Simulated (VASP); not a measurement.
# TbP (Fm-3m) in VASP: reference runs

Aim: a first look at TbP with PBE, on the cell as given.

Everything below comes from runs of VASP 6.6.1. Logs are shortened: lines on timing, memory, paths and dates and some standing lists are left out, and cuts for length are marked.

**1. The crystal as given**

It takes space group Fm-3m (No. 225, cubic). Conventional cell: a = 5.688 Å, b = 5.688 Å, c = 5.688 Å, α = 90.00°, β = 90.00°, γ = 90.00°. Around Tb (site symmetry m-3m) lie 6 P at 2.84 Å. Around P (site symmetry m-3m) lie 6 Tb at 2.84 Å.

**2. Single point, PBE, collinear spin, ferromagnetic start**

File INCAR:

```
PREC = Accurate
ENCUT = 520
EDIFF = 1E-7
ISMEAR = -1
SIGMA = 0.05
LREAL = F
LASPH = T
NELM = 100
ALGO = Normal
ISIF = 2
LWAVE = F
LCHARG = F
ISPIN = 2
MAGMOM = 6 0
LORBIT = 11
LMAXMIX = 6
GGA = PE
NBANDS = 23
```

File KPOINTS:

```
Automatic mesh
0
Gamma
  8 8 8
```

File POSCAR:

```
TbP
1.0
    0.0000000000      2.8440000000      2.8440000000
    2.8440000000      0.0000000000      2.8440000000
    2.8440000000      2.8440000000      0.0000000000
Tb P
1 1
Direct
    0.0000000000      0.0000000000      0.0000000000
    0.5000000000      0.5000000000      0.5000000000
```

Potentials or basis: VASP PAW PBE potentials, release 64 (Tb, P).

Launch:

```
cat potpaw_PBE.64/Tb/POTCAR potpaw_PBE.64/P/POTCAR > POTCAR
mpirun -np 1 vasp_std > vasp.out
```

OUTCAR:

```text
PREC = Accurate
   ENCUT = 520
   EDIFF = 1E-7
   ISMEAR = -1
   LREAL = F
   LASPH = T
   NELM = 100
   ISIF = 2
   ISPIN = 2
   LORBIT = 11
   GGA = PE

 ion  position               nearest neighbor table
   1  0.000  0.000  0.000-   2 2.84   2 2.84   2 2.84   2 2.84   2 2.84   2 2.84
   2  0.500  0.500  0.500-   1 2.84   1 2.84   1 2.84   1 2.84   1 2.84   1 2.84

  LATTYP: Found a face centered cubic cell.
 ALAT       =     5.6880000000

  Lattice vectors:

 A1 = (   0.0000000000,   2.8440000000,   2.8440000000)
 A2 = (   2.8440000000,   0.0000000000,   2.8440000000)
 A3 = (   2.8440000000,   2.8440000000,   0.0000000000)

Analysis of symmetry for initial positions (statically):
=====================================================================
 Subroutine PRICEL returns:
 Original cell was already a primitive cell.

 Routine SETGRP: Setting up the symmetry group for a
 face centered cubic supercell.

 Subroutine GETGRP returns: Found 48 space group operations
 (whereof 48 operations were pure point group operations)
 out of a pool of 48 trial point group operations.

The static configuration has the point symmetry O_h .

Analysis of symmetry for dynamics (positions and initial velocities):
=====================================================================
 Subroutine PRICEL returns:
 Original cell was already a primitive cell.

 Routine SETGRP: Setting up the symmetry group for a
 face centered cubic supercell.

 Subroutine GETGRP returns: Found 48 space group operations
 (whereof 48 operations were pure point group operations)
 out of a pool of 48 trial point group operations.

The dynamic configuration has the point symmetry O_h .

Analysis of structural, dynamic, and magnetic symmetry:
=====================================================================
 Subroutine PRICEL returns:
 Original cell was already a primitive cell.

 Routine SETGRP: Setting up the symmetry group for a
 face centered cubic supercell.

 Subroutine GETGRP returns: Found 48 space group operations
 (whereof 48 operations were pure point group operations)
 out of a pool of 48 trial point group operations.

The overall configuration has the point symmetry O_h .

 Subroutine INISYM returns: Found 48 space group operations
 (whereof 48 operations are pure point group operations),
 and found     1 'primitive' translations

[... 117 lines left out ...]
  Thomas-Fermi vector in A             =   2.447880
   LORBIT       =     11    0 simple, 1 ext, 2 COOP (PROOUT), +10 PAW based schemes
   GGA     = PE    functional components
   LHFCALC =     F    Hartree Fock is set to
   AEXX    =    0.0000 exact exchange contribution
   IVDW    =     0    specifies the selected vdW correction
   LEPSILON=     F    determine dielectric tensor
   LRPA    =     F    only Hartree local field effects (RPA)
 spin polarized calculation
  energy-cutoff  :      520.00
  volume of cell :       46.01
 maximum number of plane-waves:      1254
 NGX is ok and might be reduce to    30
   NGX = 15   NGY = 15   NGZ = 15

 number of electron      24.0000008 magnetization       6.0053257

 Free energy of the ion-electron system (eV)
  ---------------------------------------------------
  ext. energy  EPLUGINS =         0.00000000
  ---------------------------------------------------
  free energy    TOTEN  =       -18.11451367 eV

  energy without entropy =      -18.10037261  energy(sigma->0) =      -18.10744314

 E-fermi :   4.1575     XC(G=0): -10.4601

 val. band max:        4.1334060144   @ k =   0.1250   0.1250   0.0000
 cond. band min:       4.2533846019   @ k =   0.5000   0.3750   0.0000
 fundamental gap:      0.1199785875
 Fermi energy:         4.1574592582

 spin component 1

 k-point     1 :       0.0000    0.0000    0.0000
  band No.  band energies     occupation
      1     -41.7082      1.00000
      2     -18.1500      1.00000
      3     -18.1500      1.00000
      4     -18.1500      1.00000
      5      -6.2798      1.00000
      6      -0.2709      1.00000
[... 613 lines left out ...]
     22      13.8447      0.00000
     23      13.8729      0.00000

 [... further k-points ...]

 spin component 2

 k-point     1 :       0.0000    0.0000    0.0000
  band No.  band energies     occupation
      1     -39.0730      1.00000
      2     -16.2578      1.00000
      3     -16.2578      1.00000
      4     -16.2578      1.00000
      5      -6.1900      1.00000
      6       3.5072      1.00000
[... 613 lines left out ...]
     22      14.2207      0.00000
     23      14.5060      0.00000

 [... further k-points ...]

------------------------ aborting loop because EDIFF is reached ----------------------------------------

  FORCE on cell =-STRESS in cart. coord.  units (eV):
  Direction    XX          YY          ZZ          XY          YZ          ZX
  --------------------------------------------------------------------------------------
  -------------------------------------------------------------------------------------
  Total        0.0680282      0.0680282      0.0680282     -0.0000000      0.0000000     -0.0000000
  in kB        2.3690873      2.3690873      2.3690873     -0.0000000      0.0000000     -0.0000000
  external PRESSURE =       2.3690873 kB  Pullay stress =       0.0000000 kB

 VOLUME and BASIS-vectors are now :
 -----------------------------------------------------------------------------
  energy-cutoff  :      520.00
  volume of cell :       46.01
      direct lattice vectors                 reciprocal lattice vectors
     0.000000000  2.844000000  2.844000000    -0.175808720  0.175808720  0.175808720
     2.844000000  0.000000000  2.844000000     0.175808720 -0.175808720  0.175808720
     2.844000000  2.844000000  0.000000000     0.175808720  0.175808720 -0.175808720

 POSITION                                       TOTAL-FORCE (eV/Angst)
 -----------------------------------------------------------------------------------
      0.00000      0.00000      0.00000         0.000000     -0.000000     -0.000000
      2.84400      2.84400      2.84400        -0.000000      0.000000      0.000000
 -----------------------------------------------------------------------------------
    total drift:                               -0.000000      0.000000      0.000000

  FREE ENERGIE OF THE ION-ELECTRON SYSTEM (eV)
  ---------------------------------------------------
  free  energy   TOTEN  =       -18.1145136707 eV

  energy  without entropy=      -18.1003726119  energy(sigma->0) =      -18.10744314

 total charge

# of ion       s       p       d       f       tot
--------------------------------------------------
    1        2.034   5.657   0.515   8.029  16.236
    2        1.030   1.544   0.000   0.000   2.573
--------------------------------------------------
tot          3.064   7.201   0.515   8.029  18.810

 magnetization (x)

# of ion       s       p       d       f       tot
--------------------------------------------------
    1       -0.004  -0.054   0.067   5.801   5.810
    2       -0.005  -0.010   0.000   0.000  -0.015
--------------------------------------------------
tot         -0.009  -0.064   0.067   5.801   5.795
```

It took 7.9 min on 1 thread of Intel Xeon Platinum 8488C (Sapphire Rapids), shared host; peak memory 0.23 GiB.

Results:

```
Free energy                                           : -18.1145 eV
Pressure                                              : 0.2 GPa
Band gap on the k mesh                                : none (metal or under the smearing width)
Net moment                                            : 6.01 μB per cell
Site moments                                          : Tb +5.81; P -0.01 μB
Valence electrons inside the program's atomic spheres : Tb 16.24; P 2.57
```

Caveat: the magnetic or orbital state may not be the lowest; spin-orbit coupling is left out, which moves the levels of the heavy elements; without U or exact exchange the f levels are misplaced, which can shift volumes.
